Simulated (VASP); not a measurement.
# ScPt (P4mm) in VASP: notebook, part 2 of 2

VASP 6.6.1. Earlier steps stand in the parts before.

## (3) Single point, PBEsol (all Sc atoms moved +0.225 Å, as atom 1 along Cartesian [0 0 1])

File INCAR:

```
SYSTEM = ScPt
ALGO     = Fast           ! electronic algorithm
EDIFF    = 1E-6           ! SCF threshold, eV
ENCUT    = 520            ! plane-wave cutoff, eV
GGA      = PS             ! functional
ISIF     = 2              ! what is computed and relaxed
ISMEAR   = 0              ! smearing method
LASPH    = .True.         ! aspherical terms in the spheres
LCHARG   = .True.         ! write CHGCAR
LELF     = .True.         ! ELF
LREAL    = .False.        ! projectors in reciprocal space
LVHAR    = .True.       
LWAVE    = .False.        ! write WAVECAR
NBANDS   = 18             ! bands
NELM     = 80             ! most SCF steps
PREC     = Accurate       ! precision mode
SIGMA    = 0.15           ! smearing width, eV
```

File KPOINTS:

```
k-points
0
Gamma
  14 14 14
  0 0 0
```

File POSCAR:

```
ScPt
1.0
    3.2700000000      0.0000000000      0.0000000000
    0.0000000000      3.2700000000      0.0000000000
    0.0000000000      0.0000000000      3.2700000000
Sc Pt
1 1
Direct
    0.5000000000      0.5000000000      0.5688073394
    0.0000000000      0.0000000000      0.0000000000
```

Potentials or basis: VASP PAW PBE potentials, release 64 (Sc_sv, Pt).

On the command line:

```console
$ cat potpaw_PBE.64/Sc_sv/POTCAR potpaw_PBE.64/Pt/POTCAR > POTCAR
$ mpirun -np 1 vasp_std > vasp.out
```

OUTCAR:

```text
SYSTEM = ScPt
   EDIFF = 1E-6
   ENCUT = 520
   GGA = PS
   ISIF = 2
   ISMEAR = 0
   LASPH = .True.
   LREAL = .False.
   NELM = 80
   PREC = Accurate

 ion  position               nearest neighbor table
   1  0.500  0.500  0.569-   2 2.71   2 2.71   2 2.71   2 2.71   2 2.97   2 2.97   2 2.97   2 2.97

   2  0.000  0.000  0.000-   1 2.71   1 2.71   1 2.71   1 2.71   1 2.97   1 2.97   1 2.97   1 2.97

  LATTYP: Found a simple cubic cell.
 ALAT       =     3.2700000000

  Lattice vectors:

 A1 = (   3.2700000000,   0.0000000000,   0.0000000000)
 A2 = (   0.0000000000,   3.2700000000,   0.0000000000)
 A3 = (   0.0000000000,   0.0000000000,   3.2700000000)

Analysis of symmetry for initial positions (statically):
=====================================================================
 Subroutine PRICEL returns:
 Original cell was already a primitive cell.

 Routine SETGRP: Setting up the symmetry group for a
 simple cubic supercell.

 Subroutine GETGRP returns: Found  8 space group operations
 (whereof  8 operations were pure point group operations)
 out of a pool of 48 trial point group operations.

The static configuration has the point symmetry C_4v.

Analysis of symmetry for dynamics (positions and initial velocities):
=====================================================================
 Subroutine PRICEL returns:
 Original cell was already a primitive cell.

 Routine SETGRP: Setting up the symmetry group for a
 simple cubic supercell.

 Subroutine GETGRP returns: Found  8 space group operations
 (whereof  8 operations were pure point group operations)
 out of a pool of 48 trial point group operations.

The dynamic configuration has the point symmetry C_4v.

 Subroutine INISYM returns: Found  8 space group operations
 (whereof  8 operations are pure point group operations),
 and found     1 'primitive' translations

----------------------------------------------------------------------------------------

                                     Primitive cell

  volume of cell :      34.9658

  direct lattice vectors                    reciprocal lattice vectors
     3.270000000  0.000000000  0.000000000     0.305810398  0.000000000  0.000000000
     0.000000000  3.270000000  0.000000000     0.000000000  0.305810398  0.000000000
     0.000000000  0.000000000  3.270000000     0.000000000  0.000000000  0.305810398

  length of vectors
     3.270000000  3.270000000  3.270000000     0.305810398  0.305810398  0.305810398

  position of ions in fractional coordinates (direct lattice)
     0.500000000  0.500000000  0.568807339
     0.000000000  0.000000000  0.000000000

  ion indices of the primitive-cell ions
   primitive index   ion index
                 1           1
                 2           2

----------------------------------------------------------------------------------------

 KPOINTS: k-points

Automatic generation of k-mesh.
 Grid dimensions read from file:
 generate k-points for:   14   14   14

 Generating k-lattice:

  Cartesian coordinates                     Fractional coordinates (reciprocal lattice)
     0.021843600  0.000000000  0.000000000     0.071428571  0.000000000  0.000000000
     0.000000000  0.021843600  0.000000000     0.000000000  0.071428571  0.000000000
     0.000000000  0.000000000  0.021843600     0.000000000  0.000000000  0.071428571

  Length of vectors
     0.021843600  0.021843600  0.021843600

  Shift w.r.t. Gamma in fractional coordinates (k-lattice)
     0.000000000  0.000000000  0.000000000

 Subroutine IBZKPT returns following result:
 ===========================================

 Found    288 irreducible k-points:

 Following reciprocal coordinates:
            Coordinates               Weight
  0.000000  0.000000  0.000000      1.000000
  0.071429  0.000000  0.000000      4.000000
  0.000000  0.000000  0.071429      2.000000
  0.142857  0.000000  0.000000      4.000000
  0.000000  0.000000  0.142857      2.000000
  0.214286  0.000000  0.000000      4.000000
[... 16 lines left out ...]
  0.071429  0.000000  0.214286      8.000000
  0.285714  0.071429  0.000000      8.000000
 [... further k-points ...]
   k-points           NKPTS =    288   k-points in BZ     NKDIM =    288   number of bands    NBANDS=     18
   number of dos      NEDOS =    301   number of ions     NIONS =      2
   total plane-waves  NPLWV =  13824
   dimension x,y,z NGX =    24 NGY =   24 NGZ =   24
   dimension x,y,z NGXF=    48 NGYF=   48 NGZF=   48
   ions per type =               1   1
   NGX,Y,Z   is equivalent  to a cutoff of  12.20, 12.20, 12.20 a.u.
   NGXF,Y,Z  is equivalent  to a cutoff of  24.40, 24.40, 24.40 a.u.
 SYSTEM =  ScPt
   PREC   = accura    normal or accurate (medium, high low for compatibility)
   ISTART =      0    job   : 0-new  1-cont  2-samecut
   ICHARG =      2    charge: 1-file 2-atom 10-const
   ISPIN  =      1    spin polarized calculation?
   LNONCOLLINEAR =      F non collinear calculations
   LSORBIT =      F    spin-orbit coupling
   LASPH  =      T    aspherical Exc in radial PAW
   ENCUT  =  520.0 eV  38.22 Ry    6.18 a.u.   6.08  6.08  6.08*2*pi/ulx,y,z
   NELM   =     80;   NELMIN=  2; NELMDL= -5     # of ELM steps
   EDIFF  = 0.1E-05   stopping-criterion for ELM
   LREAL  =      F    real-space projection
[... 7 lines left out ...]
   TEBEG  =    0.0;   TEEND  =   0.0 temperature during run
   PSTRESS=    0.0 pullay stress
   NELECT =      21.0000    total number of electrons
   NUPDOWN=      -1.0000    fix difference up-down
   EMIN   =  10.00;   EMAX   =-10.00  energy-range for DOS
   EFERMI =   0.00;   METHOD = LEGACY
   ISMEAR =     0;   SIGMA  =   0.15  broadening in eV -4-tet -1-fermi 0-gaus
   EFERMI_NEDOS =   21; number of points for ismear=-14 and -15
   IALGO  =     68    algorithm
   IMIX   =      4    mixing-type and parameters
     AMIX     =   0.40;   BMIX     =  1.00
     AMIX_MAG =   1.60;   BMIX_MAG =  1.00
  volume/ion in A,a.u.               =      17.48       117.98
  Fermi-wavevector in a.u.,A,eV,Ry     =   1.381233  2.610151 25.957245  1.907804
  Thomas-Fermi vector in A             =   2.506036
   LORBIT       =      0    0 simple, 1 ext, 2 COOP (PROOUT), +10 PAW based schemes
   GGA     = PS    functional components
   LHFCALC =     F    Hartree Fock is set to
   AEXX    =    0.0000 exact exchange contribution
   IVDW    =     0    specifies the selected vdW correction
   LEPSILON=     F    determine dielectric tensor
   LRPA    =     F    only Hartree local field effects (RPA)
 non-spin polarized calculation
 RMM-DIIS sequential band-by-band and
 Gauss-broadening in eV      SIGMA  =   0.15
  energy-cutoff  :      520.00
  volume of cell :       34.97
 maximum number of plane-waves:       968
   NGX = 13   NGY = 13   NGZ = 13

 number of electron      20.9999995 magnetization

 Free energy of the ion-electron system (eV)
  ---------------------------------------------------
  ext. energy  EPLUGINS =         0.00000000
  ---------------------------------------------------
  free energy    TOTEN  =       -15.88718362 eV

  energy without entropy =      -15.87562799  energy(sigma->0) =      -15.88140580

 E-fermi :   7.8706     XC(G=0): -12.0981

 val. band max:        7.8615841680   @ k =   0.4286   0.3571   0.1429
 cond. band min:       7.8730872985   @ k =   0.0000   0.5000   0.4286
 fundamental gap:      0.0115031305
 Fermi energy:         7.8706190482

 k-point     1 :       0.0000    0.0000    0.0000
  band No.  band energies     occupation
      1     -41.6386      2.00000
      2     -20.2780      2.00000
      3     -20.2628      2.00000
      4     -20.2628      2.00000
      5      -0.2284      2.00000
      6       2.5628      2.00000
[... 10 lines left out ...]
     17      15.2097      0.00000
     18      15.6955      0.00000

 k-point     2 :       0.0714    0.0000    0.0000
  band No.  band energies     occupation
      1     -41.6375      2.00000
      2     -20.2774      2.00000
      3     -20.2752      2.00000
      4     -20.2623      2.00000
      5      -0.1339      2.00000
      6       2.6161      2.00000
[... 10 lines left out ...]
     17      15.5347      0.00000
     18      15.9230      0.00000
[... 442 lines left out ...]
 k-point    24 :       0.2857    0.0714    0.0000
  band No.  band energies     occupation
      1     -41.6233      2.00000
      2     -20.4140      2.00000
      3     -20.2677      2.00000
      4     -20.2674      2.00000
      5       1.1935      2.00000
      6       3.1150      2.00000
[... 10 lines left out ...]
     17      18.0254      0.00000
     18      18.5252      0.00000

 [... further k-points ...]

------------------------ aborting loop because EDIFF is reached ----------------------------------------

  FORCE on cell =-STRESS in cart. coord.  units (eV):
  Direction    XX          YY          ZZ          XY          YZ          ZX
  --------------------------------------------------------------------------------------
  -------------------------------------------------------------------------------------
  Total        0.2752295      0.2752295      0.0963238      0.0000000     -0.0000000      0.0000000
  in kB       12.6113696     12.6113696      4.4136800      0.0000000     -0.0000000      0.0000000
  external PRESSURE =       9.8788064 kB  Pullay stress =       0.0000000 kB

 VOLUME and BASIS-vectors are now :
 -----------------------------------------------------------------------------
  energy-cutoff  :      520.00
  volume of cell :       34.97
      direct lattice vectors                 reciprocal lattice vectors
     3.270000000  0.000000000  0.000000000     0.305810398  0.000000000  0.000000000
     0.000000000  3.270000000  0.000000000     0.000000000  0.305810398  0.000000000
     0.000000000  0.000000000  3.270000000     0.000000000  0.000000000  0.305810398

 POSITION                                       TOTAL-FORCE (eV/Angst)
 -----------------------------------------------------------------------------------
      1.63500      1.63500      1.86000        -0.000000      0.000000     -0.854760
      0.00000      0.00000      0.00000         0.000000     -0.000000      0.854760
 -----------------------------------------------------------------------------------
    total drift:                                0.000000     -0.000000      0.001381

  FREE ENERGIE OF THE ION-ELECTRON SYSTEM (eV)
  ---------------------------------------------------
  free  energy   TOTEN  =       -15.8871836168 eV

  energy  without entropy=      -15.8756279861  energy(sigma->0) =      -15.88140580
```

Wall time 85 s (1 thread of Intel Xeon Platinum 8488C (Sapphire Rapids), shared host); peak memory 0.29 GiB.

What came out:

- Free energy: -15.8872 eV
- Pressure: 1.0 GPa
- Largest force: 0.855 eV/Å
- Band gap on the k mesh: zero (an odd number of electrons rules out a gap without spin polarisation)

Forces in eV/Å, atoms in the order of the input:
```
Sc   0.000  0.000 -0.855
Pt   0.000  0.000  0.855
```

Stress tensor (GPa, compression positive):
```
1.26 0.00 0.00
0.00 1.26 0.00
0.00 0.00 0.44
```

Caveat: the cell differs from its parent crystal (all Sc atoms moved +0.225 Å, as atom 1 along Cartesian [0 0 1]); the PAW data sets were made with another functional, which shifts forces and pressure a little; spin-orbit coupling is left out, which moves the levels of the heavy elements.
